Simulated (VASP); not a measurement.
# ZrOs (Pm-3m) in VASP: a series of runs

Runs on ZrOs. Level: PBEsol+D3(BJ). Tasks: single point.

Everything below comes from runs of VASP 6.6.1. Logs are shortened: lines on timing, memory, paths and dates and some standing lists are left out, and cuts for length are marked.

### Step 1. Starting point

Symmetry: Pm-3m, No. 221, cubic system. Conventional cell: a = 3.227 Å, b = 3.227 Å, c = 3.227 Å, α = 90.00°, β = 90.00°, γ = 90.00°. Zr (site symmetry m-3m) is surrounded by 8 Os at 2.79 Å. Os (site symmetry m-3m) is surrounded by 8 Zr at 2.79 Å.

### Step 2. Single point, PBEsol+D3(BJ)

INCAR reads:

```
PREC = Accurate
ENCUT = 520
EDIFF = 1E-6
ISMEAR = 0
SIGMA = 0.1
LREAL = False
LASPH = True
NELM = 80
ALGO = Normal
ISIF = 2
LWAVE = False
LCHARG = False
GGA = PS
IVDW = 12
NBANDS = 17
```

KPOINTS reads:

```
Automatic mesh
0
Gamma
  7 7 7
```

POSCAR reads:

```
ZrOs
1.0
    3.2265406884      0.0000000000      0.0000000000
    0.0000000000      3.2265406884      0.0000000000
    0.0000000000      0.0000000000      3.2265406884
Zr Os
1 1
Direct
    0.5000000000      0.5000000000      0.5000000000
    0.0000000000      0.0000000000      0.0000000000
```

Potentials or basis: VASP PAW PBE potentials, release 64 (Zr_sv, Os).

Run with:

```
cat potpaw_PBE.64/Zr_sv/POTCAR potpaw_PBE.64/Os/POTCAR > POTCAR
mpirun -np 1 vasp_std > vasp.out
```

OUTCAR:

```text
PREC = Accurate
   ENCUT = 520
   EDIFF = 1E-6
   ISMEAR = 0
   LREAL = False
   LASPH = True
   NELM = 80
   ISIF = 2
   GGA = PS
   IVDW = 12
 IVDW          = 12

 ion  position               nearest neighbor table
   1  0.500  0.500  0.500-   2 2.79   2 2.79   2 2.79   2 2.79   2 2.79   2 2.79   2 2.79   2 2.79

   2  0.000  0.000  0.000-   1 2.79   1 2.79   1 2.79   1 2.79   1 2.79   1 2.79   1 2.79   1 2.79

  LATTYP: Found a simple cubic cell.
 ALAT       =     3.2265406884

  Lattice vectors:

 A1 = (   3.2265406884,   0.0000000000,   0.0000000000)
 A2 = (   0.0000000000,   3.2265406884,   0.0000000000)
 A3 = (   0.0000000000,   0.0000000000,   3.2265406884)

Analysis of symmetry for initial positions (statically):
=====================================================================
 Subroutine PRICEL returns:
 Original cell was already a primitive cell.

 Routine SETGRP: Setting up the symmetry group for a
 simple cubic supercell.

 Subroutine GETGRP returns: Found 48 space group operations
 (whereof 48 operations were pure point group operations)
 out of a pool of 48 trial point group operations.

The static configuration has the point symmetry O_h .

Analysis of symmetry for dynamics (positions and initial velocities):
=====================================================================
 Subroutine PRICEL returns:
 Original cell was already a primitive cell.

 Routine SETGRP: Setting up the symmetry group for a
 simple cubic supercell.

 Subroutine GETGRP returns: Found 48 space group operations
 (whereof 48 operations were pure point group operations)
 out of a pool of 48 trial point group operations.

The dynamic configuration has the point symmetry O_h .

 Subroutine INISYM returns: Found 48 space group operations
 (whereof 48 operations are pure point group operations),
 and found     1 'primitive' translations

----------------------------------------------------------------------------------------

                                     Primitive cell

  volume of cell :      33.5901

  direct lattice vectors                    reciprocal lattice vectors
     3.226540688  0.000000000  0.000000000     0.309929456  0.000000000  0.000000000
     0.000000000  3.226540688  0.000000000     0.000000000  0.309929456  0.000000000
     0.000000000  0.000000000  3.226540688     0.000000000  0.000000000  0.309929456

  length of vectors
     3.226540688  3.226540688  3.226540688     0.309929456  0.309929456  0.309929456

  position of ions in fractional coordinates (direct lattice)
     0.500000000  0.500000000  0.500000000
     0.000000000  0.000000000  0.000000000

  ion indices of the primitive-cell ions
   primitive index   ion index
                 1           1
                 2           2

----------------------------------------------------------------------------------------

 KPOINTS: Automatic mesh

Automatic generation of k-mesh.
 Grid dimensions read from file:
 generate k-points for:    7    7    7

 Generating k-lattice:

  Cartesian coordinates                     Fractional coordinates (reciprocal lattice)
     0.044275637  0.000000000  0.000000000     0.142857143  0.000000000  0.000000000
     0.000000000  0.044275637  0.000000000     0.000000000  0.142857143  0.000000000
     0.000000000  0.000000000  0.044275637     0.000000000  0.000000000  0.142857143

  Length of vectors
     0.044275637  0.044275637  0.044275637

  Shift w.r.t. Gamma in fractional coordinates (k-lattice)
     0.000000000  0.000000000  0.000000000

 Subroutine IBZKPT returns following result:
 ===========================================

 Found     20 irreducible k-points:

 Following reciprocal coordinates:
            Coordinates               Weight
  0.000000  0.000000  0.000000      1.000000
  0.142857  0.000000  0.000000      6.000000
  0.285714  0.000000  0.000000      6.000000
  0.428571  0.000000  0.000000      6.000000
  0.142857  0.142857  0.000000     12.000000
  0.285714  0.142857  0.000000     24.000000
[... 12 lines left out ...]
  0.428571  0.428571  0.285714     24.000000
  0.428571  0.428571  0.428571      8.000000
   k-points           NKPTS =     20   k-points in BZ     NKDIM =     20   number of bands    NBANDS=     17
   number of dos      NEDOS =    301   number of ions     NIONS =      2
   total plane-waves  NPLWV =  13824
   dimension x,y,z NGX =    24 NGY =   24 NGZ =   24
   dimension x,y,z NGXF=    48 NGYF=   48 NGZF=   48
   ions per type =               1   1
   NGX,Y,Z   is equivalent  to a cutoff of  12.37, 12.37, 12.37 a.u.
   NGXF,Y,Z  is equivalent  to a cutoff of  24.73, 24.73, 24.73 a.u.
 SYSTEM =  unknown system
   PREC   = accura    normal or accurate (medium, high low for compatibility)
   ISTART =      0    job   : 0-new  1-cont  2-samecut
   ICHARG =      2    charge: 1-file 2-atom 10-const
   ISPIN  =      1    spin polarized calculation?
   LNONCOLLINEAR =      F non collinear calculations
   LSORBIT =      F    spin-orbit coupling
   LASPH  =      T    aspherical Exc in radial PAW
   ENCUT  =  520.0 eV  38.22 Ry    6.18 a.u.   6.00  6.00  6.00*2*pi/ulx,y,z
   NELM   =     80;   NELMIN=  2; NELMDL= -5     # of ELM steps
   EDIFF  = 0.1E-05   stopping-criterion for ELM
   LREAL  =      F    real-space projection
   EDIFFG = 0.1E-04   stopping-criterion for IOM
   NSW    =      0    number of steps for IOM
   IBRION =     -1    ionic relax: 0-MD 1-quasi-New 2-CG
   NFREE  =      0    steps in history (QN), initial steepest desc. (CG)
   ISIF   =      2    stress and relaxation
   ISYM   =      2    0-nonsym 1-usesym 2-fastsym
   POTIM  = 0.5000    time-step for ionic-motion
   TEBEG  =    0.0;   TEEND  =   0.0 temperature during run
   PSTRESS=    0.0 pullay stress
   NELECT =      20.0000    total number of electrons
   NUPDOWN=      -1.0000    fix difference up-down
   EMIN   =  10.00;   EMAX   =-10.00  energy-range for DOS
   EFERMI =   0.00;   METHOD = LEGACY
   ISMEAR =     0;   SIGMA  =   0.10  broadening in eV -4-tet -1-fermi 0-gaus
   EFERMI_NEDOS =   21; number of points for ismear=-14 and -15
   IALGO  =     38    algorithm
   IMIX   =      4    mixing-type and parameters
     AMIX     =   0.40;   BMIX     =  1.00
     AMIX_MAG =   1.60;   BMIX_MAG =  1.00
  volume/ion in A,a.u.               =      16.80       113.34
  Fermi-wavevector in a.u.,A,eV,Ry     =   1.377255  2.602635 25.807956  1.896831
  Thomas-Fermi vector in A             =   2.502425
   LORBIT       =      0    0 simple, 1 ext, 2 COOP (PROOUT), +10 PAW based schemes
   GGA     = PS    functional components
   LHFCALC =     F    Hartree Fock is set to
   AEXX    =    0.0000 exact exchange contribution
   IVDW    =    12    specifies the selected vdW correction
   LEPSILON=     F    determine dielectric tensor
   LRPA    =     F    only Hartree local field effects (RPA)
 non-spin polarized calculation
 Gauss-broadening in eV      SIGMA  =   0.10
  energy-cutoff  :      520.00
  volume of cell :       33.59
 maximum number of plane-waves:       919
 NGX is ok and might be reduce to    24
   NGX = 11   NGY = 11   NGZ = 11

 number of electron      20.0000000 magnetization

 Free energy of the ion-electron system (eV)
  ---------------------------------------------------
  ext. energy  EPLUGINS =         0.00000000
  ---------------------------------------------------
  free energy    TOTEN  =       -22.40452129 eV

  energy without entropy =      -22.40121382  energy(sigma->0) =      -22.40286755

 E-fermi :  10.0081     XC(G=0): -12.9419

 val. band max:        9.7479161125   @ k =   0.4286   0.4286   0.0000
 cond. band min:      10.0380872557   @ k =   0.4286   0.4286   0.0000
 fundamental gap:      0.2901711432
 Fermi energy:        10.0081142002

 k-point     1 :       0.0000    0.0000    0.0000
  band No.  band energies     occupation
      1     -38.4722      2.00000
      2     -16.3527      2.00000
      3     -16.3527      2.00000
      4     -16.3527      2.00000
      5       1.9953      2.00000
      6       4.6929      2.00000
[... 9 lines left out ...]
     16      18.4552      0.00000
     17      18.4552      0.00000

 k-point     2 :       0.1429    0.0000    0.0000
  band No.  band energies     occupation
      1     -38.4619      2.00000
      2     -16.4696      2.00000
      3     -16.3490      2.00000
      4     -16.3490      2.00000
      5       2.4554      2.00000
      6       4.9081      2.00000
[... 9 lines left out ...]
     16      17.2338      0.00000
     17      20.3952      0.00000

 k-point     3 :       0.2857    0.0000    0.0000
  band No.  band energies     occupation
      1     -38.4388      2.00000
      2     -16.7233      2.00000
      3     -16.3405      2.00000
      4     -16.3405      2.00000
      5       3.6808      2.00000
      6       5.5161      2.00000
[... 9 lines left out ...]
     16      15.6385      0.00000
     17      23.5930      0.00000

 k-point     4 :       0.4286    0.0000    0.0000
  band No.  band energies     occupation
      1     -38.4201      2.00000
      2     -16.9189      2.00000
      3     -16.3337      2.00000
      4     -16.3337      2.00000
      5       5.1094      2.00000
      6       6.2920      2.00000
[... 9 lines left out ...]
     16      15.8685      0.00000
     17      24.2999      0.00000
[... 263 lines left out ...]
      1     -38.3688      2.00000
      2     -16.8039      2.00000
      3     -16.6257      2.00000
      4     -16.6034      2.00000
      5       5.8362      2.00000
      6       6.1886      2.00000
[... 9 lines left out ...]
     16      18.6815      0.00000
     17      19.0830      0.00000

 k-point    19 :       0.4286    0.4286    0.2857
  band No.  band energies     occupation
      1     -38.3539      2.00000
      2     -16.7854      2.00000
      3     -16.7842      2.00000
      4     -16.6036      2.00000
      5       5.9011      2.00000
      6       6.2894      2.00000
[... 9 lines left out ...]
     16      18.3372      0.00000
     17      19.3499      0.00000

 k-point    20 :       0.4286    0.4286    0.4286
  band No.  band energies     occupation
      1     -38.3384      2.00000
      2     -16.7820      2.00000
      3     -16.7820      2.00000
      4     -16.7755      2.00000
      5       6.6079      2.00000
      6       7.0650      2.00000
[... 9 lines left out ...]
     16      19.7968      0.00000
     17      21.2402      0.00000

------------------------ aborting loop because EDIFF is reached ----------------------------------------

 Edisp (eV)   -1.33547

 E8    (eV) :    -0.9698

  FORCE on cell =-STRESS in cart. coord.  units (eV):
  Direction    XX          YY          ZZ          XY          YZ          ZX
  --------------------------------------------------------------------------------------
  -------------------------------------------------------------------------------------
  Total      -0.20244    -0.20244    -0.20244    -0.00000     0.00000    -0.00000
  in kB      -9.65607    -9.65607    -9.65607    -0.00000     0.00000    -0.00000
  external pressure =       -9.66 kB  Pullay stress =        0.00 kB

 VOLUME and BASIS-vectors are now :
 -----------------------------------------------------------------------------
  energy-cutoff  :      520.00
  volume of cell :       33.59
      direct lattice vectors                 reciprocal lattice vectors
     3.226540688  0.000000000  0.000000000     0.309929456  0.000000000  0.000000000
     0.000000000  3.226540688  0.000000000     0.000000000  0.309929456  0.000000000
     0.000000000  0.000000000  3.226540688     0.000000000  0.000000000  0.309929456

 POSITION                                       TOTAL-FORCE (eV/Angst)
 -----------------------------------------------------------------------------------
      1.61327      1.61327      1.61327         0.000000      0.000000      0.000000
      0.00000      0.00000      0.00000         0.000000      0.000000      0.000000
 -----------------------------------------------------------------------------------
    total drift:                                0.000000     -0.000000     -0.000000

  FREE ENERGIE OF THE ION-ELECTRON SYSTEM (eV)
  ---------------------------------------------------
  free  energy   TOTEN  =       -23.7399920502 eV

  energy  without entropy=      -23.7366845819  energy(sigma->0) =      -23.73833832
```

Wall time 4.6 s (1 thread of Intel Xeon 6975P-C (Granite Rapids), shared host); peak memory 0.15 GiB.

What came out:

```
Free energy                : -23.7400 eV
Pressure                   : -1.0 GPa
Band gap on the k mesh     : none (metal or under the smearing width)
Dispersion energy per atom : -0.668 eV
```

Caveat: three body term missing; the PAW data sets were made with another functional, which shifts forces and pressure a little; pairwise dispersion overbinds metals, which lowers pressure and volume.

### Step 3. Single point, PBEsol+D3(BJ)

This run uses another cell than the first one, of 17.37 Å³/atom, 1.034 times its volume.

INCAR reads:

```
SYSTEM = ZrOs
PREC = Accurate ; ENCUT = 520
EDIFF = 1E-6 ; ISMEAR = 0
SIGMA = 0.1 ; LREAL = .FALSE.
LASPH = .TRUE. ; NELM = 80
ALGO = Normal ; ISIF = 2
LWAVE = .FALSE. ; LCHARG = .FALSE.
GGA = PS ; IVDW = 12
NBANDS = 17
```

KPOINTS reads:

```
Automatic mesh
0
G
  7 7 7
  0 0 0
```

POSCAR reads:

```
ZrOs
1.0
    3.2630000000      0.0000000000      0.0000000000
    0.0000000000      3.2630000000      0.0000000000
    0.0000000000      0.0000000000      3.2630000000
Zr Os
1 1
Direct
    0.5000000000      0.5000000000      0.5000000000
    0.0000000000      0.0000000000      0.0000000000
```

Potentials or basis: VASP PAW PBE potentials, release 64 (Zr_sv, Os).

Run with:

```
cat potpaw_PBE.64/Zr_sv/POTCAR potpaw_PBE.64/Os/POTCAR > POTCAR
mpirun -np 1 vasp_std > vasp.out
```

Run time: 4.6 s. Hardware: 1 thread of Intel Xeon 6975P-C (Granite Rapids), shared host; peak memory 0.14 GiB.

The run converged. Its results:

```
Free energy                : -23.7062 eV
Pressure                   : -8.4 GPa
Band gap on the k mesh     : none (metal or under the smearing width)
Dispersion energy per atom : -0.645 eV
```

Levels at points of the mesh, in eV from the Fermi level:
```tsv
k point	band 8	band 9	band 10	band 11	band 12	band 13
(0.00, 0.00, 0.00)	-1.43	-1.43	-1.43	2.27	2.27	5.34
```

Caveat: three body term missing; the PAW data sets were made with another functional, which shifts forces and pressure a little; pairwise dispersion overbinds metals, which lowers pressure and volume. The run has no spin-orbit coupling, so splittings on Os are missing.
